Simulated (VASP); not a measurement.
# YIn (Pm-3m) in VASP: further runs

YIn is run at these levels: r2SCAN; tasks: single point.

Everything below comes from runs of VASP 6.6.1. Logs are shortened: lines on timing, memory, paths and dates and some standing lists are left out, and cuts for length are marked.

## (1) The cell of the first run

Symmetry: Pm-3m, No. 221, cubic system. The conventional cell has a = 3.024 Å, b = 3.024 Å, c = 3.024 Å, α = 90.00°, β = 90.00°, γ = 90.00°. Within 3.5 Å of Y (site symmetry m-3m) lie 8 In at 2.62 Å and 6 Y at 3.02 Å. Within 3.5 Å of In (site symmetry m-3m) lie 8 Y at 2.62 Å and 6 In at 3.02 Å.

## (2) Single point, r2SCAN

File POSCAR:

```
YIn
1.0
    3.0239990040      0.0000000000      0.0000000000
    0.0000000000      3.0239990040      0.0000000000
    0.0000000000      0.0000000000      3.0239990040
Y In
1 1
Direct
    0.5000000000      0.5000000000      0.5000000000
    0.0000000000      0.0000000000      0.0000000000
```

File INCAR.step1:

```
SYSTEM = YIn
ALGO = Normal
EDIFF = 1E-4
ENCUT = 520
GGA = PE
ISMEAR = -1
LASPH = .TRUE.
LCHARG = .FALSE.
LREAL = .FALSE.
LWAVE = .TRUE.
NBANDS = 19
NELM = 100
PREC = Accurate
SIGMA = 0.05
```

File INCAR.step2:

```
SYSTEM = YIn
ALGO = Normal
EDIFF = 1E-6
ENCUT = 520
ISIF = 2
ISMEAR = -1
ISTART = 1
LASPH = .TRUE.
LCHARG = .FALSE.
LMIXTAU = .TRUE.
LREAL = .FALSE.
LWAVE = .FALSE.
METAGGA = R2SCAN
NBANDS = 19
NELM = 100
PREC = Accurate
SIGMA = 0.05
```

File KPOINTS:

```
k-points
0
G
  10 10 10
  0 0 0
```

Potentials or basis: VASP PAW PBE potentials, release 64 (Y_sv, In_d).

Launch:

```sh
$ cat potpaw_PBE.64/Y_sv/POTCAR potpaw_PBE.64/In_d/POTCAR > POTCAR
$ cp INCAR.step1 INCAR
$ mpirun -np 1 vasp_std > vasp.out
$ cp INCAR.step2 INCAR
$ mpirun -np 1 vasp_std > vasp.out
```

OUTCAR:

```text
SYSTEM = YIn
   EDIFF = 1E-6
   ENCUT = 520
   ISIF = 2
   ISMEAR = -1
   ISTART = 1
   LASPH = .TRUE.
   LREAL = .FALSE.
   METAGGA = R2SCAN
   NELM = 100
   PREC = Accurate

 ion  position               nearest neighbor table
   1  0.500  0.500  0.500-   2 2.62   2 2.62   2 2.62   2 2.62   2 2.62   2 2.62   2 2.62   2 2.62

   2  0.000  0.000  0.000-   1 2.62   1 2.62   1 2.62   1 2.62   1 2.62   1 2.62   1 2.62   1 2.62

  LATTYP: Found a simple cubic cell.
 ALAT       =     3.0239990040

  Lattice vectors:

 A1 = (   3.0239990040,   0.0000000000,   0.0000000000)
 A2 = (   0.0000000000,   3.0239990040,   0.0000000000)
 A3 = (   0.0000000000,   0.0000000000,   3.0239990040)

Analysis of symmetry for initial positions (statically):
=====================================================================
 Subroutine PRICEL returns:
 Original cell was already a primitive cell.

 Routine SETGRP: Setting up the symmetry group for a
 simple cubic supercell.

 Subroutine GETGRP returns: Found 48 space group operations
 (whereof 48 operations were pure point group operations)
 out of a pool of 48 trial point group operations.

The static configuration has the point symmetry O_h .

Analysis of symmetry for dynamics (positions and initial velocities):
=====================================================================
 Subroutine PRICEL returns:
 Original cell was already a primitive cell.

 Routine SETGRP: Setting up the symmetry group for a
 simple cubic supercell.

 Subroutine GETGRP returns: Found 48 space group operations
 (whereof 48 operations were pure point group operations)
 out of a pool of 48 trial point group operations.

The dynamic configuration has the point symmetry O_h .

 Subroutine INISYM returns: Found 48 space group operations
 (whereof 48 operations are pure point group operations),
 and found     1 'primitive' translations

----------------------------------------------------------------------------------------

                                     Primitive cell

  volume of cell :      27.6532

  direct lattice vectors                    reciprocal lattice vectors
     3.023999004  0.000000000  0.000000000     0.330687940  0.000000000  0.000000000
     0.000000000  3.023999004  0.000000000     0.000000000  0.330687940  0.000000000
     0.000000000  0.000000000  3.023999004     0.000000000  0.000000000  0.330687940

  length of vectors
     3.023999004  3.023999004  3.023999004     0.330687940  0.330687940  0.330687940

  position of ions in fractional coordinates (direct lattice)
     0.500000000  0.500000000  0.500000000
     0.000000000  0.000000000  0.000000000

  ion indices of the primitive-cell ions
   primitive index   ion index
                 1           1
                 2           2

----------------------------------------------------------------------------------------

 KPOINTS: k-points

Automatic generation of k-mesh.
 Grid dimensions read from file:
 generate k-points for:   10   10   10

 Generating k-lattice:

  Cartesian coordinates                     Fractional coordinates (reciprocal lattice)
     0.033068794  0.000000000  0.000000000     0.100000000  0.000000000  0.000000000
     0.000000000  0.033068794  0.000000000     0.000000000  0.100000000  0.000000000
     0.000000000  0.000000000  0.033068794     0.000000000  0.000000000  0.100000000

  Length of vectors
     0.033068794  0.033068794  0.033068794

  Shift w.r.t. Gamma in fractional coordinates (k-lattice)
     0.000000000  0.000000000  0.000000000

 Subroutine IBZKPT returns following result:
 ===========================================

 Found     56 irreducible k-points:

 Following reciprocal coordinates:
            Coordinates               Weight
  0.000000  0.000000  0.000000      1.000000
  0.100000  0.000000  0.000000      6.000000
  0.200000  0.000000  0.000000      6.000000
  0.300000  0.000000  0.000000      6.000000
  0.400000  0.000000  0.000000      6.000000
  0.500000  0.000000  0.000000      3.000000
[... 16 lines left out ...]
  0.200000  0.100000  0.100000     24.000000
  0.300000  0.100000  0.100000     24.000000
 [... further k-points ...]
   k-points           NKPTS =     56   k-points in BZ     NKDIM =     56   number of bands    NBANDS=     19
   number of dos      NEDOS =    301   number of ions     NIONS =      2
   total plane-waves  NPLWV =  13824
   dimension x,y,z NGX =    24 NGY =   24 NGZ =   24
   dimension x,y,z NGXF=    48 NGYF=   48 NGZF=   48
   ions per type =               1   1
   NGX,Y,Z   is equivalent  to a cutoff of  13.19, 13.19, 13.19 a.u.
   NGXF,Y,Z  is equivalent  to a cutoff of  26.39, 26.39, 26.39 a.u.
 SYSTEM =  YIn
   PREC   = accura    normal or accurate (medium, high low for compatibility)
   ISTART =      1    job   : 0-new  1-cont  2-samecut
   ICHARG =      0    charge: 1-file 2-atom 10-const
   ISPIN  =      1    spin polarized calculation?
   LNONCOLLINEAR =      F non collinear calculations
   LSORBIT =      F    spin-orbit coupling
   LASPH  =      T    aspherical Exc in radial PAW
   ENCUT  =  520.0 eV  38.22 Ry    6.18 a.u.   5.62  5.62  5.62*2*pi/ulx,y,z
   NELM   =    100;   NELMIN=  2; NELMDL=  0     # of ELM steps
   EDIFF  = 0.1E-05   stopping-criterion for ELM
   LREAL  =      F    real-space projection
   EDIFFG = 0.1E-04   stopping-criterion for IOM
   NSW    =      0    number of steps for IOM
   IBRION =     -1    ionic relax: 0-MD 1-quasi-New 2-CG
   NFREE  =      0    steps in history (QN), initial steepest desc. (CG)
   ISIF   =      2    stress and relaxation
   ISYM   =      2    0-nonsym 1-usesym 2-fastsym
   POTIM  = 0.5000    time-step for ionic-motion
   TEBEG  =    0.0;   TEEND  =   0.0 temperature during run
   PSTRESS=    0.0 pullay stress
   NELECT =      24.0000    total number of electrons
   NUPDOWN=      -1.0000    fix difference up-down
   EMIN   =  10.00;   EMAX   =-10.00  energy-range for DOS
   EFERMI =   0.00;   METHOD = LEGACY
   ISMEAR =    -1;   SIGMA  =   0.05  broadening in eV -4-tet -1-fermi 0-gaus
   EFERMI_NEDOS =   21; number of points for ismear=-14 and -15
   IALGO  =     38    algorithm
   IMIX   =      4    mixing-type and parameters
     AMIX     =   0.40;   BMIX     =  1.00
     AMIX_MAG =   1.60;   BMIX_MAG =  1.00
  volume/ion in A,a.u.               =      13.83        93.31
  Fermi-wavevector in a.u.,A,eV,Ry     =   1.561578  2.950954 33.178146  2.438525
  Thomas-Fermi vector in A             =   2.664623
   LORBIT       =      0    0 simple, 1 ext, 2 COOP (PROOUT), +10 PAW based schemes
   METAGGA = R2SCAN    functional components
   LHFCALC =     F    Hartree Fock is set to
   AEXX    =    0.0000 exact exchange contribution
   IVDW    =     0    specifies the selected vdW correction
   LEPSILON=     F    determine dielectric tensor
   LRPA    =     F    only Hartree local field effects (RPA)
 non-spin polarized calculation
  energy-cutoff  :      520.00
  volume of cell :       27.65
 maximum number of plane-waves:       768
 NGX is ok and might be reduce to    24
   NGX = 11   NGY = 11   NGZ = 11

 number of electron      24.0000012 magnetization

 Free energy of the ion-electron system (eV)
  ---------------------------------------------------
  ext. energy  EPLUGINS =         0.00000000
  ---------------------------------------------------
  free energy    TOTEN  =       -37.10422007 eV

  energy without entropy =      -37.10179389  energy(sigma->0) =      -37.10300698

 E-fermi :  13.0232     XC(G=0): -14.7563

 val. band max:       12.9441583333   @ k =   0.5000   0.1000   0.1000
 cond. band min:      13.1002968268   @ k =   0.5000   0.3000   0.0000
 fundamental gap:      0.1561384935
 Fermi energy:        13.0231814319

 k-point     1 :       0.0000    0.0000    0.0000
  band No.  band energies     occupation
      1     -30.1271      2.00000
      2      -9.1283      2.00000
      3      -9.1283      2.00000
      4      -9.1283      2.00000
      5      -3.8317      2.00000
      6      -3.8317      2.00000
[... 11 lines left out ...]
     18      19.8615      0.00000
     19      27.6745      0.00000

 k-point     2 :       0.1000    0.0000    0.0000
  band No.  band energies     occupation
      1     -30.1049      2.00000
      2      -9.3725      2.00000
      3      -9.1327      2.00000
      4      -9.1327      2.00000
      5      -3.8155      2.00000
      6      -3.7221      2.00000
[... 11 lines left out ...]
     18      21.8437      0.00000
     19      26.3068      0.00000

 k-point     3 :       0.2000    0.0000    0.0000
  band No.  band energies     occupation
      1     -30.0464      2.00000
      2      -9.9558      2.00000
      3      -9.1444      2.00000
      4      -9.1444      2.00000
      5      -3.7726      2.00000
      6      -3.4453      2.00000
[... 11 lines left out ...]
     18      23.7187      0.00000
     19      24.5934      0.00000

 k-point     4 :       0.3000    0.0000    0.0000
  band No.  band energies     occupation
      1     -29.9727      2.00000
      2     -10.5947      2.00000
      3      -9.1593      2.00000
      4      -9.1593      2.00000
      5      -3.7188      2.00000
      6      -3.1118      2.00000
[... 11 lines left out ...]
     18      25.5243      0.00000
     19      25.5243      0.00000

 k-point     5 :       0.4000    0.0000    0.0000
  band No.  band energies     occupation
      1     -29.9120      2.00000
      2     -11.0635      2.00000
      3      -9.1718      2.00000
      4      -9.1718      2.00000
      5      -3.6748      2.00000
      6      -2.9024      2.00000
[... 11 lines left out ...]
     18      27.3172      0.00000
     19      27.3172      0.00000

 k-point     6 :       0.5000    0.0000    0.0000
  band No.  band energies     occupation
      1     -29.8886      2.00000
      2     -11.2335      2.00000
      3      -9.1767      2.00000
      4      -9.1767      2.00000
      5      -3.6578      2.00000
      6      -2.8963      2.00000
[... 11 lines left out ...]
     18      27.0437      0.00000
     19      28.4489      0.00000

 k-point     7 :       0.1000    0.1000    0.0000
  band No.  band energies     occupation
      1     -30.0833      2.00000
      2      -9.4237      2.00000
      3      -9.3105      2.00000
      4      -9.1329      2.00000
      5      -3.7569      2.00000
      6      -3.6631      2.00000
[... 11 lines left out ...]
     18      22.8651      0.00000
     19      26.5081      0.00000

 k-point     8 :       0.2000    0.1000    0.0000
  band No.  band energies     occupation
      1     -30.0259      2.00000
      2      -9.9437      2.00000
      3      -9.3420      2.00000
      4      -9.1339      2.00000
      5      -3.7072      2.00000
      6      -3.4132      2.00000
[... 256 lines left out ...]
 k-point    20 :       0.5000    0.4000    0.0000
  band No.  band energies     occupation
      1     -29.7207      2.00000
      2     -10.6986      2.00000
      3     -10.5085      2.00000
      4      -8.7946      2.00000
      5      -3.4514      2.00000
      6      -3.4253      2.00000
[... 11 lines left out ...]
     18      24.9629      0.00000
     19      25.1026      0.00000

 k-point    21 :       0.5000    0.5000    0.0000
  band No.  band energies     occupation
      1     -29.7025      2.00000
      2     -10.6371      2.00000
      3     -10.6371      2.00000
      4      -8.7500      2.00000
      5      -3.4833      2.00000
      6      -3.4594      2.00000
[... 11 lines left out ...]
     18      25.4431      0.00000
     19      25.4432      0.00000

 k-point    22 :       0.1000    0.1000    0.1000
  band No.  band energies     occupation
      1     -30.0619      2.00000
      2      -9.4528      2.00000
      3      -9.3132      2.00000
      4      -9.3132      2.00000
      5      -3.6557      2.00000
      6      -3.6557      2.00000
[... 11 lines left out ...]
     18      23.0004      0.00000
     19      26.9961      0.00000

 k-point    23 :       0.2000    0.1000    0.1000
  band No.  band energies     occupation
      1     -30.0056      2.00000
      2      -9.9262      2.00000
      3      -9.3436      2.00000
      4      -9.3206      2.00000
      5      -3.6343      2.00000
      6      -3.3991      2.00000
[... 11 lines left out ...]
     18      23.8433      0.00000
     19      25.5356      0.00000

 k-point    24 :       0.3000    0.1000    0.1000
  band No.  band energies     occupation
      1     -29.9346      2.00000
      2     -10.5247      2.00000
      3      -9.3304      2.00000
      4      -9.3009      2.00000
      5      -3.6038      2.00000
      6      -3.1084      2.00000
[... 11 lines left out ...]
     18      24.6617      0.00000
     19      25.9842      0.00000

 [... further k-points ...]
[... 5 lines left out ...]
  --------------------------------------------------------------------------------------
  -------------------------------------------------------------------------------------
  Total       26.7180036     26.7180036     26.7180036      0.0000000      0.0000000     -0.0000000
  in kB     1547.9953592   1547.9953592   1547.9953592      0.0000000      0.0000000     -0.0000000
  external PRESSURE =    1547.9953592 kB  Pullay stress =       0.0000000 kB

 VOLUME and BASIS-vectors are now :
 -----------------------------------------------------------------------------
  energy-cutoff  :      520.00
  volume of cell :       27.65
      direct lattice vectors                 reciprocal lattice vectors
     3.023999004  0.000000000  0.000000000     0.330687940  0.000000000  0.000000000
     0.000000000  3.023999004  0.000000000     0.000000000  0.330687940  0.000000000
     0.000000000  0.000000000  3.023999004     0.000000000  0.000000000  0.330687940

 POSITION                                       TOTAL-FORCE (eV/Angst)
 -----------------------------------------------------------------------------------
      1.51200      1.51200      1.51200         0.000000      0.000000      0.000000
      0.00000      0.00000      0.00000         0.000000      0.000000      0.000000
 -----------------------------------------------------------------------------------
    total drift:                                0.000000      0.000000     -0.000000

  FREE ENERGIE OF THE ION-ELECTRON SYSTEM (eV)
  ---------------------------------------------------
  free  energy   TOTEN  =       -37.1042200669 eV

  energy  without entropy=      -37.1017938856  energy(sigma->0) =      -37.10300698
```

Wall time 50 s (1 thread of Intel Xeon Platinum 8488C (Sapphire Rapids), shared host); peak memory 0.18 GiB.

What came out:

* Free energy: -37.1042 eV
* Pressure: 154.8 GPa
* Band gap on the k mesh: zero (bands 12 and 13 overlap by 0.17 eV)

Levels at points of the mesh, in eV from the Fermi level:
```csv
k point,band 8,band 9,band 10,band 11,band 12,band 13,band 14,band 15,band 16,band 17
"(0.00, 0.00, 0.00)",-15.98,-15.98,-11.00,-1.17,-1.17,6.82,6.82,6.82,6.84,6.84
"(0.50, 0.00, 0.00)",-15.74,-15.74,-5.75,-5.14,-1.25,0.69,0.69,6.35,9.18,9.41
"(0.50, 0.50, 0.00)",-16.32,-15.45,-7.24,-0.41,-0.41,0.21,4.06,4.06,9.28,10.25
"(0.50, 0.50, 0.50)",-15.43,-15.43,-5.28,-5.28,-5.28,-0.09,9.69,9.69,9.76,9.76
```

Caveat: the PAW data sets were made with another functional, which shifts forces and pressure a little; spin-orbit coupling is left out, which moves the levels of the heavy elements.

[end of part 1 of 2]
